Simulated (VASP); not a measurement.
# Dynamics of CoSi2 at finite temperature

Wanted: temperature and structure of CoSi2 along a short trajectory. The start is a cell from a database of measured crystal structures.

Method: PBE with D3(BJ), spin-polarised from a ferromagnetic start (one magnetic atom a cell); plane waves and PAW (Co, Si), in the first sound run; inputs show where later runs differ, in VASP 6.6.1.

Report form: the programs' logs are mostly left out.

The database entry behind the starting cell differs from later determinations by our own check (0.1 to 0.3 % short, probably kX units), so it need not match the best structure at ambient conditions.

## (1) Starting point

Symmetry: Fm-3m, No. 225, cubic system. Conventional cell: a = 5.356 Å, b = 5.356 Å, c = 5.356 Å, α = 90.00°, β = 90.00°, γ = 90.00°. Nearest to Co lie 8 Si at 2.32 Å. Nearest to Si lie 4 Co at 2.32 Å. Farther neighbours are not listed.

## (2) Relax the host

First cell and atoms are relaxed at a raised cutoff, so that later runs start from this functional's own cell.

Input file INCAR:

```
SYSTEM = CoSi2
PREC = Accurate
ENCUT = 350
EDIFF = 1E-06
NELM = 120
ISMEAR = 0
SIGMA = 0.1
LREAL = .FALSE.
ALGO = Normal
GGA = PE
IVDW = 12
NBANDS = 18
ISPIN = 2
MAGMOM = 2 0 0
LASPH = .TRUE.
LMAXMIX = 4
LORBIT = 11
LWAVE = .FALSE.
LCHARG = .FALSE.
KPAR = 4
IBRION = 2
NSW = 40
ISIF = 3
EDIFFG = -0.02
POTIM = 0.4
```

Input file POSCAR:

```
CoSi2
1.0
    0.0000000000      2.6780000000      2.6780000000
    2.6780000000      0.0000000000      2.6780000000
    2.6780000000      2.6780000000      0.0000000000
Co Si
1 2
Direct
    0.0000000000      0.0000000000      0.0000000000
    0.7500000000      0.7500000000      0.7500000000
    0.2500000000      0.2500000000      0.2500000000
```

Input file KPOINTS:

```
Automatic mesh
0
Gamma
6 6 6
0 0 0
```

Potentials, in the order of the species: Co and Si (PBE family, release 64).

Command:

```
$ mpirun -np 4 vasp_std
```

Run time: 7.6 s. Hardware: 4 MPI ranks of Intel Xeon 6975P-C (Granite Rapids), shared host; peak memory 0.57 GiB.

The moments of the start collapse, so the state is non-magnetic; other starts or orders were not tried. The k-mesh is coarse for a metal. Dispersion corrections of this kind ignore metallic screening and tend to overbind metals. The run keeps the 48 symmetry operations of its start, so it cannot find a distortion of lower symmetry.

Step by step:

| step | energy less that of the first step (eV) | largest force (eV/Å) | pressure (GPa) | volume (Å³) |
| --- | --- | --- | --- | --- |
| 1 | 0.0000 | 0.0000 | -5.65 | 38.41 |
| 2 | -0.0110 | 0.0000 | 4.41 | 36.44 |
| 3 | -0.0215 | 0.0000 | -0.05 | 37.23 |

| conventional cell, symmetrised | before | after | change |
| --- | --- | --- | --- |
| a (Å) | 5.356 | 5.300 | -1.0 % |
| b (Å) | 5.356 | 5.300 | -1.0 % |
| c (Å) | 5.356 | 5.300 | -1.0 % |
| volume (Å³/atom) | 12.80 | 12.41 | -3.1 % |

Final coordinates:

```xyz
3
Lattice="0.0000 2.6502 2.6502 2.6502 0.0000 2.6502 2.6502 2.6502 0.0000" Properties=species:S:1:pos:R:3 pbc="T T T"
Co    0.0000    0.0000    0.0000
Si    3.9753    3.9753    3.9753
Si    1.3251    1.3251    1.3251
```

Numbers from this step:

```yaml
electronic_cycles: 29
electrons: 17
free_energy_toten: -20.64 eV
energy_at_zero_smearing: -20.63 eV
fermi_energy: 10.66 eV
labelled_metallic_from_the_levels_on_this_mesh: yes
```

The spin moment in the PAW sphere vanishes on all atoms.

The run ended after 3 ionic steps, 0.022 eV below its first step, once forces and stress met EDIFFG = -0.02.

## (3) Molecular dynamics

This step: PBE with D3(BJ), spin-polarised from a ferromagnetic start; plane waves and PAW (Co, Si) (VASP 6.6.1).

System of this step: CoSi2. The structure is cubic, space group Fm-3m (No. 225). Conventional cell: a = 5.300 Å, b = 5.300 Å, c = 5.300 Å, α = 90.00°, β = 90.00°, γ = 90.00°. Nearest to Co lie 8 Si at 2.30 Å. Nearest to Si lie 4 Co at 2.30 Å. Farther neighbours are not listed.

Few k-points, a looser threshold and, at fixed cell, a modest cutoff make many steps affordable, at some cost in the accuracy of forces and more in that of pressure. The electronic smearing is set to the highest ionic temperature of the stage, and to no less than 300 K.

Input file INCAR:

```
SYSTEM = CoSi2
PREC = Normal
ENCUT = 230
EDIFF = 1E-04
NELM = 120
ISMEAR = -1
SIGMA = 0.1293
LREAL = Auto
ALGO = Fast
GGA = PE
IVDW = 12
NBANDS = 114
ISPIN = 2
MAGMOM = 2 2 2 2 2 2 2 2 0 0 0 0 0 0 0 0 0 0 0 0 0 0 0 0
LASPH = .TRUE.
LMAXMIX = 4
LWAVE = .FALSE.
LCHARG = .FALSE.
NCORE = 4
IBRION = 0
NSW = 180
POTIM = 2
TEBEG = 300
TEEND = 1500
ISYM = 0
ISIF = 2
NELMIN = 4
MAXMIX = 40
NBLOCK = 5
RANDOM_SEED = 472122 0 0
NWRITE = 1
MDALGO = 0
SMASS = -1
```

Input file POSCAR:

```
CoSi2
1.0
    0.0000000000      5.3004441350      5.3004441350
    5.3004441350      0.0000000000      5.3004441350
    5.3004441350      5.3004441350      0.0000000000
Co Si
8 16
Direct
    0.0000000000      0.0000000000      0.0000000000
    0.0000000000      0.0000000000      0.5000000000
    0.0000000000      0.5000000000      0.0000000000
    0.0000000000      0.5000000000      0.5000000000
    0.5000000000      0.0000000000      0.0000000000
    0.5000000000      0.0000000000      0.5000000000
    0.5000000000      0.5000000000      0.0000000000
    0.5000000000      0.5000000000      0.5000000000
    0.3750000000      0.3750000000      0.3750000000
    0.3750000000      0.3750000000      0.8750000000
    0.3750000000      0.8750000000      0.3750000000
    0.3750000000      0.8750000000      0.8750000000
    0.8750000000      0.3750000000      0.3750000000
    0.8750000000      0.3750000000      0.8750000000
    0.8750000000      0.8750000000      0.3750000000
    0.8750000000      0.8750000000      0.8750000000
    0.1250000000      0.1250000000      0.1250000000
    0.1250000000      0.1250000000      0.6250000000
    0.1250000000      0.6250000000      0.1250000000
    0.1250000000      0.6250000000      0.6250000000
    0.6250000000      0.1250000000      0.1250000000
    0.6250000000      0.1250000000      0.6250000000
    0.6250000000      0.6250000000      0.1250000000
    0.6250000000      0.6250000000      0.6250000000
```

Input file KPOINTS:

```
Automatic mesh
0
Gamma
2 2 2
0 0 0
```

Command:

```
$ mpirun -np 4 vasp_std
```

Run time: 25 min. Hardware: 4 MPI ranks; peak memory 1 GiB; 1.7 h of CPU time.

The magnetic state follows from one typed start and may not be the lowest.

Rows from the run:

| time (fs) | T (K) | potential (meV/atom) |
| --- | --- | --- |
| 2.0 | 307 | 0.0 |
| 26.0 | 285 | 49.9 |
| 50.0 | 480 | 59.9 |
| 74.0 | 519 | 85.1 |
| 98.0 | 559 | 111.3 |
| 122.0 | 707 | 98.5 |
| 146.0 | 807 | 89.1 |
| 170.0 | 880 | 73.5 |
| 192.0 | 940 | 76.8 |
| 216.0 | 851 | 119.4 |
| 240.0 | 904 | 216.8 |
| 264.0 | 1226 | 200.1 |
| 288.0 | 1302 | 149.6 |
| 312.0 | 1340 | 140.5 |
| 336.0 | 1388 | 157.3 |
| 360.0 | 1482 | 159.3 |

Mean square displacement at the end: Co 0.065 Å², Si 0.038 Å².

Positions (Å) and forces (eV/Å) at 360.0 fs:

```xyz
24
Lattice="0.000 5.300 5.300 5.300 0.000 5.300 5.300 5.300 0.000" Properties=species:S:1:pos:R:3:forces:R:3 pbc="T T T"
Co    0.116    5.210    5.224   -1.664    0.312    1.962
Co    8.146    2.951    5.229   -2.948   -2.449    0.767
Co    2.486    0.240    2.490    0.786   -1.712    0.891
Co    5.399    7.758    7.900    0.656    0.291    0.282
Co   10.474    8.124    8.108    0.263   -1.038   -1.417
Co    2.717    5.136    2.752    0.202    2.002   -0.848
Co    8.000    7.806    5.268    0.136    0.985    1.195
Co    5.113    5.148    5.290    1.173    0.596   -0.372
Si    4.108    3.811    3.744   -1.326   -0.364    2.184
Si    6.705    6.678    3.869   -1.700    1.004    1.338
Si    6.568    4.049    6.656    0.183   -1.496    0.059
Si    9.290    6.568    6.806   -0.893    0.572   -0.702
Si    4.029    6.573    6.564   -0.521    1.466    0.259
Si    6.614    9.189    6.702    0.617   -0.055   -1.009
Si    6.694    6.666    9.456    1.010    0.155   -1.506
Si    9.128    9.487    9.200    0.578    0.797   -0.753
Si    1.032    1.306    1.304    1.774    1.701    0.514
Si    4.064    3.962    1.355    0.407   -0.090   -0.149
Si    4.101    1.292    4.136   -0.491    0.299   -1.643
Si    6.463    4.081    4.002    2.237   -0.890   -0.771
Si    1.354    4.029    4.001    0.639   -1.646    0.059
Si    4.030    6.639    4.077   -0.747    0.187   -0.396
Si    3.822    4.128    6.721    0.127   -1.772   -0.527
Si    6.704    6.411    6.515   -0.494    1.156    0.577
```

Numbers from this step:

```
electronic cycles                          : 736
electrons                                  : 136
mean temperature over the second half      : 1175 K
mean potential energy over the second half : -6.690 eV/atom
```

Second half of the stage. Table of pair distribution g(r) by r; read off at these points:

| r (Å) | Si-Si | Si-Co | Co-Co |
| --- | --- | --- | --- |
| 0.04 | 0 | 0 | 0 |
| 0.21 | 0 | 0 | 0 |
| 0.47 | 0 | 0 | 0 |
| 0.64 | 0 | 0 | 0 |
| 0.90 | 0 | 0 | 0 |
| 1.07 | 0 | 0 | 0 |
| 1.24 | 0 | 0 | 0 |
| 1.50 | 0 | 0 | 0 |
| 1.67 | 0 | 0 | 0 |
| 1.84 | 0 | 0 | 0 |
| 2.10 | 0 | 1.52 | 0 |
| 2.27 | 0.154 | 8.62 | 0 |
| 2.53 | 2.85 | 1.06 | 0 |
| 2.61 | 3.01 | 0.284 | 0 |
| 2.70 | 2.25 | 0.059 | 0 |
| 2.87 | 1.06 | 0 | 0 |
| 3.13 | 0.14 | 0 | 0 |
| 3.30 | 0.06 | 0 | 0.45 |
| 3.47 | 0.741 | 0 | 1.15 |
| 3.73 | 3.29 | 0 | 5.49 |
| 3.90 | 1.92 | 0.251 | 4.07 |
| 4.16 | 0.167 | 1.92 | 0.4 |
| 4.33 | 0.434 | 3.61 | 0 |
| 4.50 | 1.22 | 3.00 | 0 |
| 4.59 | 1.46 | 1.99 | 0.068 |
| 4.76 | 0.776 | 0.697 | 0.089 |
| 4.93 | 0.323 | 0.151 | 0.296 |
| 5.10 | 0.432 | 0.008 | 0.819 |
| 5.36 | 0.6 | 0.118 | 1.02 |
| 5.53 | 0.558 | 0.667 | 0.65 |
| 5.79 | 1.72 | 2.69 | 0.069 |
| 5.96 | 2.29 | 1.26 | 0.17 |

From every step, with the plain mean of all displacements taken off; figures from the saved frames alone differ a little. Mean square displacement against time:

| time (fs) | Co (Å²) | Si (Å²) |
| --- | --- | --- |
| 10 | 0.0016 | 0.0019 |
| 20 | 0.00635 | 0.0069 |
| 30 | 0.0139 | 0.0129 |
| 40 | 0.0239 | 0.0188 |
| 50 | 0.0334 | 0.0245 |
| 60 | 0.0423 | 0.0307 |
| 70 | 0.0516 | 0.036 |
| 80 | 0.0597 | 0.0394 |
| 90 | 0.0634 | 0.0421 |
| 100 | 0.0602 | 0.0443 |
| 110 | 0.0526 | 0.0435 |
| 120 | 0.0465 | 0.0383 |
| 130 | 0.043 | 0.0285 |
| 140 | 0.0382 | 0.0183 |
| 150 | 0.0293 | 0.0135 |
| 160 | 0.018 | 0.0155 |
| 170 | 0.00995 | 0.0199 |
| 180 | 0.0096 | 0.0233 |
| 190 | 0.0185 | 0.0246 |
| 200 | 0.0335 | 0.0275 |
| 210 | 0.0492 | 0.0372 |
| 220 | 0.0635 | 0.0543 |
| 230 | 0.0762 | 0.0731 |
| 240 | 0.0858 | 0.0841 |
| 250 | 0.0919 | 0.0817 |
| 260 | 0.0915 | 0.0683 |
| 270 | 0.083 | 0.0555 |
| 280 | 0.0687 | 0.0495 |
| 290 | 0.0526 | 0.0476 |
| 300 | 0.0397 | 0.0475 |
| 310 | 0.0354 | 0.0477 |
| 320 | 0.0379 | 0.0449 |
| 330 | 0.0419 | 0.0408 |
| 340 | 0.0471 | 0.0403 |
| 350 | 0.0563 | 0.0379 |

## (4) Results

| Property | Result |
| --- | --- |
| stage 1 (rescale, 300 to 1500 K) | mean temperature over the second half 1175 K |

**Reading.** Over the second half of the last stage the temperature averages 1175 K, against a target of 1500 K at its end. The stage lasts 358 fs, and over its second half the mean square displacements average 0.056 Å² for Co and 0.050 Å² for Si. In the last stage all atoms vibrate about fixed places. The run is short and the cell small, so averages carry sampling noise and a crystal can overheat past its melting point. The last stage changes its temperature on the way, so its averages belong to no one temperature. Pair distances beyond half the cell's width count periodic images.

[Lines on the potential files, build, host, timing and source positions are cut from VASP's logs without a mark.]

[Logs are printed without paths, hosts, clocks, repeated set-up lines and the standing remarks that a program may print on its own settings, such as how far it seeks lower states.]

[Hosts, paths, dates, database ids (printed as entryN), source tags and the programs' standing remarks are cut or masked in the printed files.]

[Runs that stopped without an error message from VASP are left out.]
